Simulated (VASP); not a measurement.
## HfS2 with PBEsol: from relaxation to properties

How well does PBEsol reproduce what experiment finds for HfS2? The cell is relaxed first, and properties follow on it. The steps: full relaxation (PBEsol), second relaxation, density, ELF and potential (PBEsol), bands along the symmetry lines (PBEsol), density of states (PBEsol), zone-centre phonons (PBEsol), response to an electric field (PBEsol) and independent-particle dielectric function (PBEsol). The start is a computed cell from the Materials Project.

Method: PBEsol; plane waves and PAW (Hf_pv, S), in VASP 6.6.1.

**What experiment says.**

“Stress-Tuned Optical Transitions in Layered 1T-MX2 (M=Hf, Zr, Sn; X=S, Se) Crystals” (2022, pmc:9565717) quotes from earlier work for HfS2, 1T layered (bulk crystal): lattice constant a (a, quoted experimental value) 3.63 Å [Literature value; measurement temperature not stated.]; lattice constant c (c, quoted experimental value) 5.86 Å [Literature value; measurement temperature not stated.].

“The effect of temperature and excitation energy on Raman scattering in bulk HfS2” (2022, arxiv:2212.05924) reports for HfS2, 1T, by Raman scattering, 1.96 eV excitation (CVT-grown single crystal with iodine transport agent, 300 K): Raman mode (Eg (in-plane) at Gamma) 260.8 cm⁻¹; Raman mode (A1g (out-of-plane) at Gamma) 337.4 cm⁻¹.

**1. The starting structure**

Before any relaxation, the start is as follows. It takes space group P-3m1 (No. 164, trigonal). Conventional cell: a = 3.640 Å, b = 3.640 Å, c = 6.056 Å, α = 90.00°, β = 90.00°, γ = 120.00°. Nearest to Hf lie 6 S at 2.54 Å. Nearest to S lie 3 Hf at 2.54 Å. Farther neighbours and most contacts between anions are not listed.

Structure file:

```xyz
3
Lattice="3.6397 0.0000 0.0000 -1.8198 3.1520 0.0000 0.0000 0.0000 6.0556" Properties=species:S:1:pos:R:3 pbc="T T T"
Hf    0.0000    0.0000    0.0000
S     1.8198    1.0507    4.6262
S     0.0000    2.1014    1.4294
```

**2. Full relaxation (PBEsol)**

The start need not lie at this functional's minimum. ISIF = 3 frees volume, shape and positions, and EDIFFG sets the threshold on forces and stress at which the search stops. PBEsol restores the gradient expansion of exchange and is tuned for the cells of solids.

INCAR reads:

```
SYSTEM = HfS2
PREC = Accurate
ENCUT = 400
EDIFF = 1E-06
NELM = 100
ISMEAR = 0
SIGMA = 0.05
LREAL = .FALSE.
ALGO = Normal
GGA = PS
NBANDS = 17
LASPH = .TRUE.
LORBIT = 11
LWAVE = .FALSE.
LCHARG = .FALSE.
KPAR = 2
IBRION = 2
NSW = 60
ISIF = 3
EDIFFG = -0.01
```

POSCAR reads:

```
HfS2
1.0
    3.6396641800      0.0000000000      0.0000000000
   -1.8198320900      3.1520416411      0.0000000000
    0.0000000000      0.0000000000      6.0555624700
Hf S
1 2
Direct
    0.0000000000      0.0000000000      0.0000000000
    0.6666666700      0.3333333300      0.7639520500
    0.3333333300      0.6666666700      0.2360479500
```

KPOINTS reads:

```
Automatic mesh
0
Gamma
7 7 4
0 0 0
```

The projector-augmented-wave data sets are Hf_pv and S (PBE family, release 64).

Started as:

```sh
mpirun -np 2 vasp_std
```

The log of the run:

```text
[banner, memory and clock lines left out]
running    2 mpi-ranks, on    1 nodes
 distrk:  each k-point on    1 cores,    2 groups
 distr:  one band on    1 cores,    1 groups

 POSCAR found type information on POSCAR HfS
 POSCAR found :  2 types and       3 ions
|                                                                             |
|               ----> ADVICE to this user running VASP <----                  |
|                                                                             |
|     You enforced a specific xc type in the INCAR file but a different       |
|     [... a line on the potential file left out ...]
|     I HOPE YOU KNOW WHAT YOU ARE DOING!                                     |
|                                                                             |

 LDA part: xc-table for (Slater+PW92), standard interpolation
 POSCAR, INCAR and KPOINTS ok, starting setup
 FFT: planning ... GRIDC
 FFT: planning ... GRID_SOFT
 FFT: planning ... GRID
 WAVECAR not read
 entering main loop
       N       E                     dE             d eps       ncg     rms          rms(c)
DAV:   1     0.771889716618E+02    0.77189E+02   -0.95433E+03   976   0.926E+02
DAV:   2    -0.213234826586E+02   -0.98512E+02   -0.96142E+02  1280   0.219E+02
DAV:   3    -0.257011141667E+02   -0.43776E+01   -0.43666E+01  1276   0.417E+01
DAV:   4    -0.257546833495E+02   -0.53569E-01   -0.53544E-01  1314   0.531E+00
DAV:   5    -0.257558589614E+02   -0.11756E-02   -0.11755E-02  1352   0.716E-01    0.503E+01
DAV:   6    -0.241650686494E+02    0.15908E+01   -0.43243E+00  1095   0.101E+01    0.368E+01
DAV:   7    -0.241098629249E+02    0.55206E-01   -0.16554E+00  1258   0.738E+00    0.320E+00
DAV:   8    -0.240477231009E+02    0.62140E-01   -0.28822E-01  1130   0.304E+00    0.184E+00
DAV:   9    -0.240450273095E+02    0.26958E-02   -0.27268E-02  1276   0.997E-01    0.754E-01
DAV:  10    -0.240451154120E+02   -0.88102E-04   -0.29025E-03  1208   0.285E-01    0.314E-01
DAV:  11    -0.240451606405E+02   -0.45229E-04   -0.14488E-04  1275   0.788E-02    0.204E-01
DAV:  12    -0.240451521514E+02    0.84892E-05   -0.40282E-05  1227   0.343E-02    0.211E-02
DAV:  13    -0.240451547308E+02   -0.25794E-05   -0.59067E-06  1181   0.141E-02    0.114E-02
DAV:  14    -0.240451549543E+02   -0.22352E-06   -0.42915E-07   875   0.426E-03
   1 F= -.24045155E+02 E0= -.24045155E+02  d E =-.240452E+02
 curvature:   0.00 expect dE= 0.000E+00 dE for cont linesearch  0.000E+00
 trial: gam= 0.00000 g(F)=  0.430E-03 g(S)=  0.388E-01 ort = 0.000E+00 (trialstep = 0.100E+01)
 search vector abs. value=  0.392E-01
 bond charge predicted
       N       E                     dE             d eps       ncg     rms          rms(c)
DAV:   1    -0.241712106483E+02   -0.12606E+00   -0.35361E+00  1083   0.128E+01    0.594E+00
DAV:   2    -0.240764492425E+02    0.94761E-01   -0.23459E-01  1089   0.296E+00    0.171E+00
DAV:   3    -0.240476677357E+02    0.28782E-01   -0.52596E-02  1155   0.144E+00    0.942E-01
DAV:   4    -0.240447463366E+02    0.29214E-02   -0.69725E-03  1309   0.571E-01    0.914E-01
DAV:   5    -0.240445838595E+02    0.16248E-03   -0.33500E-04  1231   0.110E-01    0.359E-01
DAV:   6    -0.240445099231E+02    0.73936E-04   -0.21378E-04  1250   0.100E-01    0.126E-01
DAV:   7    -0.240445078378E+02    0.20854E-05   -0.16732E-05  1261   0.288E-02    0.233E-02
DAV:   8    -0.240445078426E+02   -0.48519E-08   -0.36385E-06  1284   0.134E-02
   2 F= -.24044508E+02 E0= -.24044508E+02  d E =0.647112E-03
[... from here on, the cycles between the ionic steps are left out ...]
   3 F= -.24055037E+02 E0= -.24055037E+02  d E =-.988229E-02
   4 F= -.24058192E+02 E0= -.24058192E+02  d E =-.315459E-02
   5 F= -.24058589E+02 E0= -.24058589E+02  d E =-.355191E-02
   6 F= -.24058737E+02 E0= -.24058737E+02  d E =-.148127E-03
   7 F= -.24059166E+02 E0= -.24059166E+02  d E =-.576659E-03
   8 F= -.24059896E+02 E0= -.24059896E+02  d E =-.130693E-02
   9 F= -.24060726E+02 E0= -.24060726E+02  d E =-.213712E-02
  10 F= -.24060785E+02 E0= -.24060785E+02  d E =-.219558E-02
  11 F= -.24059888E+02 E0= -.24059888E+02  d E =0.896879E-03
 trial-energy change:    0.000897  1 .order    0.000886   -0.000213    0.001985
 step:   0.5592(harm=  0.5745)  dis= 0.00057  next Energy=   -24.060795 (dE=-0.101E-04)
 bond charge predicted
       N       E                     dE             d eps       ncg     rms          rms(c)
DAV:   1    -0.240609753757E+02   -0.10873E-02   -0.70584E-02   965   0.153E+00    0.582E-01
DAV:   2    -0.240609296625E+02    0.45713E-04   -0.36915E-03  1287   0.383E-01    0.236E-01
DAV:   3    -0.240608015462E+02    0.12812E-03   -0.19776E-04  1180   0.911E-02    0.116E-01
DAV:   4    -0.240607923174E+02    0.92288E-05   -0.52419E-05  1294   0.476E-02    0.572E-02
DAV:   5    -0.240607937126E+02   -0.13952E-05   -0.53421E-06  1195   0.147E-02    0.428E-03
DAV:   6    -0.240607938054E+02   -0.92829E-07   -0.25623E-07   559   0.319E-03
  12 F= -.24060794E+02 E0= -.24060794E+02  d E =-.907043E-05
 curvature:  -0.39 expect dE=-0.393E-05 dE for cont linesearch -0.441E-08
 trial: gam= 0.29729 g(F)=  0.628E-07 g(S)=  0.991E-05 ort =-0.744E-06 (trialstep = 0.485E+01)
 search vector abs. value=  0.139E-04
 reached required accuracy - stopping structural energy minimisation
```

Wall time 63 s (2 MPI ranks of Intel Xeon Platinum 8375C at 2.90GHz (Ice Lake), shared host); peak memory 0.33 GiB; 2.1 min of CPU time.

The logs omit lines about the potential files and the build; timing stands in the text.

From OUTCAR (step 2):

```text
ion  position               nearest neighbor table
   1  0.000  0.000  0.000-   2 2.54   3 2.54   3 2.54   2 2.54   2 2.54   3 2.54
   2  0.667  0.333  0.764-   1 2.54   1 2.54   1 2.54
   3  0.333  0.667  0.236-   1 2.54   1 2.54   1 2.54

  LATTYP: Found a hexagonal cell.
 ALAT       =     3.6396641800
 C/A-ratio  =     1.6637695596

 Subroutine GETGRP returns: Found 12 space group operations
 (whereof 12 operations were pure point group operations)

The static configuration has the point symmetry D_3d.

 Found     28 irreducible k-points:

   k-points           NKPTS =     28   k-points in BZ     NKDIM =     28   number of bands    NBANDS=     17

   dimension x,y,z NGX =    24 NGY =   24 NGZ =   40
   dimension x,y,z NGXF=    48 NGYF=   48 NGZF=   80

   ENCUT  =  400.0 eV  29.40 Ry    5.42 a.u.   5.94  5.94  9.88*2*pi/ulx,y,z

   NELECT =      22.0000    total number of electrons

 k-points in reciprocal lattice and weights: Automatic mesh
   0.00000000  0.00000000  0.00000000       0.005
   0.14285714 -0.00000000  0.00000000       0.031
   0.28571429 -0.00000000  0.00000000       0.031
   0.42857143 -0.00000000  0.00000000       0.031
   0.14285714  0.14285714  0.00000000       0.031
   0.28571429  0.14285714  0.00000000       0.061
   0.42857143  0.14285714  0.00000000       0.031
   0.28571429  0.28571429  0.00000000       0.031
   0.00000000  0.00000000  0.25000000       0.010
[...]
0.42857143  0.14285714  0.50000000       0.031
   0.28571429  0.28571429  0.50000000       0.031

 average (electrostatic) potential at core
       1 -38.7481       2 -87.2159       3 -87.2159

 E-fermi :   3.5589

 k-point     1 :       0.0000    0.0000    0.0000
  band No.  band energies     occupation
    ...
      7       0.5124      2.00000
      8       0.5124      2.00000
      9       3.2508      2.00000
     10       3.2762      2.00000
     11       3.2762      2.00000
     12       5.2395      0.00000
     13       5.2395      0.00000
     14       5.8001      0.00000
     15       8.7765      0.00000
     16       8.7765      0.00000
    ...

 k-point     2 :       0.1429   -0.0000    0.0000
  band No.  band energies     occupation
    ...
      7       0.2274      2.00000
      8       0.6348      2.00000
      9       1.9412      2.00000
     10       2.7509      2.00000
     11       3.2564      2.00000
     12       5.1626      0.00000
     13       5.8740      0.00000
     14       6.1740      0.00000
     15       8.3245      0.00000
     16       8.7723      0.00000
    ...

 k-point     3 :       0.2857   -0.0000    0.0000
  band No.  band energies     occupation
    ...
      7      -0.0520      2.00000
      8       0.2467      2.00000
      9       0.8190      2.00000
     10       2.1655      2.00000
     11       2.5551      2.00000
     12       4.7202      0.00000
     13       6.7107      0.00000
     14       6.9188      0.00000
     15       9.0978      0.00000
     16       9.1829      0.00000
    ...

  Total       -0.0174444     -0.0174444      0.0027390      0.0000000      0.0000000     -0.0000000
  in kB       -0.4226607     -0.4226607      0.0663640      0.0000000      0.0000000     -0.0000000
  external PRESSURE =      -0.2596525 kB  Pullay stress =       0.0000000 kB

  energy-cutoff  :      400.00
  volume of cell :       66.13
      direct lattice vectors                 reciprocal lattice vectors
     3.589962816 -0.000000000 -0.000000000     0.278554417  0.160823468  0.000000000
    -1.794981408  3.108998997 -0.000000000     0.000000000  0.321646936  0.000000000
    -0.000000000 -0.000000000  5.924670222     0.000000000  0.000000000  0.168785766

 POSITION                                       TOTAL-FORCE (eV/Angst)
 -----------------------------------------------------------------------------------
     -0.00000      0.00000     -0.00000         0.000000     -0.000000      0.000000
      1.79498      1.03633      4.47890        -0.000000      0.000000     -0.000807
     -0.00000      2.07267      1.44577         0.000000     -0.000000      0.000807
 -----------------------------------------------------------------------------------
    total drift:                                0.000000      0.000000     -0.000000

  FREE ENERGIE OF THE ION-ELECTRON SYSTEM (eV)
  ---------------------------------------------------
  free  energy   TOTEN  =       -24.0607938054 eV

  energy  without entropy=      -24.0607938054  energy(sigma->0) =      -24.06079381

 reached required accuracy - stopping structural energy minimisation

 total charge
# of ion       s       p       d       tot
------------------------------------------
    1        0.316   6.553   1.486   8.355
    2        1.337   2.410   0.000   3.747
    3        1.337   2.410   0.000   3.747
--------------------------------------------------
tot          2.990  11.374   1.486  15.850

[... 3 further parts left out ...]
```

The gap is read on the k-mesh alone, so it is an upper bound where the band edges lie off the mesh. The bonds form layers, held to each other by dispersion, which PBEsol lacks, so the spacing between them is unreliable. Harder data sets than Hf_pv exist (the GW ones), and pressures, volumes and forces can shift noticeably with them. The PAW data sets were made with PBE, which is usual practice but a small mismatch for other functionals. The run keeps the 12 symmetry operations of its start, so it cannot find a distortion of lower symmetry.

Relaxation path:

| step | energy less that of the first step (eV) | largest force (eV/Å) | pressure (GPa) | volume (Å³) |
| --- | --- | --- | --- | --- |
| 1 | 0.0000 | 0.0668 | -1.90 | 69.47 |
| 2 | 0.0006 | 0.4335 | 2.42 | 66.74 |
| 3 | -0.0099 | 0.1728 | 0.16 | 68.11 |
| 4 | -0.0130 | 0.0756 | 0.01 | 67.97 |
| 5 | -0.0134 | 0.0269 | -0.05 | 67.90 |
| 6 | -0.0136 | 0.0262 | -0.06 | 67.83 |
| 7 | -0.0140 | 0.0247 | -0.04 | 67.62 |
| 8 | -0.0147 | 0.0211 | -0.03 | 67.21 |
| 9 | -0.0156 | 0.0144 | 0.02 | 66.38 |
| 10 | -0.0156 | 0.0122 | 0.04 | 66.11 |
| 11 | -0.0147 | 0.1032 | -0.60 | 66.29 |
| 12 | -0.0156 | 0.0008 | -0.03 | 66.13 |

```csv
"conventional cell, symmetrised",before,after,change
a (Å),3.640,3.590,-1.4 %
b (Å),3.640,3.590,-1.4 %
c (Å),6.056,5.925,-2.2 %
volume (Å³/atom),23.16,22.04,-4.8 %
```

The atoms that moved most (Å, as changes of fractional coordinates times the final cell):

| atom | dx | dy | dz | length |
| --- | --- | --- | --- | --- |
| S2 | 0.000 | 0.000 | -0.047 | 0.047 |
| S3 | 0.000 | 0.000 | 0.047 | 0.047 |

Final coordinates:

```
Hf S
1.0
     3.58996    0.00000    0.00000
    -1.79498    3.10900    0.00000
     0.00000    0.00000    5.92467
Hf S
1 2
Direct
  0.00000 0.00000 0.00000
  0.66667 0.33333 0.75597
  0.33333 0.66667 0.24402
```

Numbers from this step:

| Item | Value |
| --- | --- |
| electrons | 22 |
| bands | 17 |
| irreducible k-points | 28 |
| symmetry operations | 12 |
| free energy (TOTEN) | -24.06 eV |
| Fermi energy | 3.559 eV |
| pressure | -0.02597 GPa |
| metallic | no |
| valence top at k | 0, 0, 0 |
| conduction bottom at k | 0.4286, 0, 0.5 |
| least direct gap at k | 0, 0.2857, 0.25 |
| SCF cycles over all ionic steps | 87 |
| gap on the k-mesh | 1.001 eV |
| least direct gap on the k-mesh | 1.776 eV |

It ends with a largest force of 0.001 eV/Å and a pressure of -0.03 GPa.

**3. Second relaxation**

The basis stayed that of the start cell while the cell moved. A rerun from the cell reached resets it; the error of the finite cutoff stays.

INCAR is that of step 2.

POSCAR reads:

```
HfS2
1.0
    3.5899628157      0.0000000000      0.0000000000
   -1.7949814079      3.1089989970      0.0000000000
    0.0000000000      0.0000000000      5.9246702216
Hf S
1 2
Direct
    0.0000000000      0.0000000000      0.0000000000
    0.6666666700      0.3333333300      0.7559749979
    0.3333333300      0.6666666700      0.2440250021
```

KPOINTS is that of step 2.

Started as:

```sh
mpirun -np 2 vasp_std
```

The log of the run:

```text
[banner, memory and clock lines left out]
running    2 mpi-ranks, on    1 nodes
 distrk:  each k-point on    1 cores,    2 groups
 distr:  one band on    1 cores,    1 groups

 POSCAR found type information on POSCAR HfS
 POSCAR found :  2 types and       3 ions
 [... a notice as in an earlier step ...]

 LDA part: xc-table for (Slater+PW92), standard interpolation
 POSCAR, INCAR and KPOINTS ok, starting setup
 FFT: planning ... GRIDC
 FFT: planning ... GRID_SOFT
 FFT: planning ... GRID
 WAVECAR not read
 entering main loop
       N       E                     dE             d eps       ncg     rms          rms(c)
DAV:   1     0.782132419062E+02    0.78213E+02   -0.96431E+03   952   0.936E+02
DAV:   2    -0.211358295289E+02   -0.99349E+02   -0.96731E+02  1255   0.217E+02
DAV:   3    -0.256314879882E+02   -0.44957E+01   -0.44834E+01  1247   0.420E+01
DAV:   4    -0.256821219663E+02   -0.50634E-01   -0.50607E-01  1341   0.525E+00
DAV:   5    -0.256831450798E+02   -0.10231E-02   -0.10227E-02  1278   0.677E-01    0.524E+01
DAV:   6    -0.241794946043E+02    0.15037E+01   -0.40795E+00  1127   0.985E+00    0.380E+01
DAV:   7    -0.241256322120E+02    0.53862E-01   -0.16731E+00  1277   0.745E+00    0.324E+00
DAV:   8    -0.240623471863E+02    0.63285E-01   -0.27650E-01  1145   0.306E+00    0.195E+00
DAV:   9    -0.240594303347E+02    0.29169E-02   -0.29843E-02  1252   0.102E+00    0.691E-01
DAV:  10    -0.240595257644E+02   -0.95430E-04   -0.27363E-03  1185   0.284E-01    0.308E-01
DAV:  11    -0.240595708225E+02   -0.45058E-04   -0.20096E-04  1299   0.894E-02    0.251E-01
DAV:  12    -0.240595523851E+02    0.18437E-04   -0.67672E-05  1130   0.444E-02    0.240E-02
DAV:  13    -0.240595541255E+02   -0.17404E-05   -0.55011E-06  1282   0.145E-02    0.660E-03
DAV:  14    -0.240595542485E+02   -0.12299E-06   -0.26967E-07   762   0.340E-03
   1 F= -.24059554E+02 E0= -.24059554E+02  d E =-.240596E+02
 curvature:   0.00 expect dE= 0.000E+00 dE for cont linesearch  0.000E+00
 trial: gam= 0.00000 g(F)=  0.751E-07 g(S)=  0.620E-05 ort = 0.000E+00 (trialstep = 0.100E+01)
 search vector abs. value=  0.628E-05
 reached required accuracy - stopping structural energy minimisation
```

Run time: 9.2 s. Hardware: 2 MPI ranks; peak memory 0.3 GiB.

From OUTCAR (step 3):

```text
  LATTYP: Found a hexagonal cell.
 ALAT       =     3.5899628157
 C/A-ratio  =     1.6503430608

The static configuration has the point symmetry D_3d.

 Found     28 irreducible k-points:

   ENCUT  =  400.0 eV  29.40 Ry    5.42 a.u.   5.85  5.85  9.66*2*pi/ulx,y,z

   NELECT =      22.0000    total number of electrons

 E-fermi :   3.4829

 k-point     1 :       0.0000    0.0000    0.0000
  band No.  band energies     occupation
    ...
      7       0.5124      2.00000
      8       0.5124      2.00000
      9       3.2508      2.00000
     10       3.2762      2.00000
     11       3.2762      2.00000
     12       5.2395      0.00000
     13       5.2395      0.00000
     14       5.8000      0.00000
     15       8.7765      0.00000
     16       8.7765      0.00000
    ...

 k-point     2 :       0.1429    0.0000    0.0000
  band No.  band energies     occupation
    ...
      7       0.2273      2.00000
      8       0.6347      2.00000
      9       1.9411      2.00000
     10       2.7509      2.00000
     11       3.2563      2.00000
     12       5.1625      0.00000
     13       5.8739      0.00000
     14       6.1739      0.00000
     15       8.3245      0.00000
     16       8.7723      0.00000
    ...

  Total       -0.0132822     -0.0132822      0.0057408      0.0000000      0.0000000     -0.0000000
  in kB       -0.3218142     -0.3218142      0.1390931      0.0000000      0.0000000     -0.0000000
  external PRESSURE =      -0.1681784 kB  Pullay stress =       0.0000000 kB

  energy-cutoff  :      400.00
  volume of cell :       66.13
      direct lattice vectors                 reciprocal lattice vectors
     3.589962816  0.000000000  0.000000000     0.278554417  0.160823468  0.000000000
    -1.794981408  3.108998997  0.000000000     0.000000000  0.321646936  0.000000000
     0.000000000  0.000000000  5.924670222     0.000000000  0.000000000  0.168785766

 POSITION                                       TOTAL-FORCE (eV/Angst)
 -----------------------------------------------------------------------------------
      0.00000      0.00000      0.00000        -0.000000      0.000000      0.000000
      1.79498      1.03633      4.47890         0.000000      0.000000     -0.000882
     -0.00000      2.07267      1.44577        -0.000000      0.000000      0.000882
 -----------------------------------------------------------------------------------
    total drift:                               -0.000000      0.000000      0.000000

  FREE ENERGIE OF THE ION-ELECTRON SYSTEM (eV)
  ---------------------------------------------------
  free  energy   TOTEN  =       -24.0595542485 eV

  energy  without entropy=      -24.0595542485  energy(sigma->0) =      -24.05955425

 total charge
# of ion       s       p       d       tot
------------------------------------------
    1        0.316   6.553   1.486   8.355
    2        1.337   2.410   0.000   3.747
    3        1.337   2.410   0.000   3.747
--------------------------------------------------
tot          2.990  11.373   1.486  15.849

[... 4 parts as in an earlier step ...]

[... 7 further parts left out ...]
```

Little changed from the start: no atom moved by 0.005 Å and no cell edge by 0.1 %.

This step gave:

```
Fermi energy                    : 3.483 eV
pressure                        : -0.01682 GPa
SCF cycles over all ionic steps : 14
```

It ends with a largest force of 0.001 eV/Å and a pressure of -0.02 GPa. The volume moved by under 0.01 %: the run met its threshold at the first step.

[end of part 1 of 7]

[Lines on the potential files, build, host, timing and source positions are cut from VASP's logs without a mark.]

[Logs are printed without paths, hosts, clocks, repeated set-up lines and the standing remarks that a program may print on its own settings, such as how far it seeks lower states.]

[Hosts, paths, dates, database ids (printed as entryN), source tags and the programs' standing remarks are cut or masked in the printed files.]

[A measured line is paired with the nearest computed mode of its activity, which favours agreement.]

[In band tables of VASP the shares of atoms and orbitals are scaled to a sum of 1 inside the atoms' spheres.]
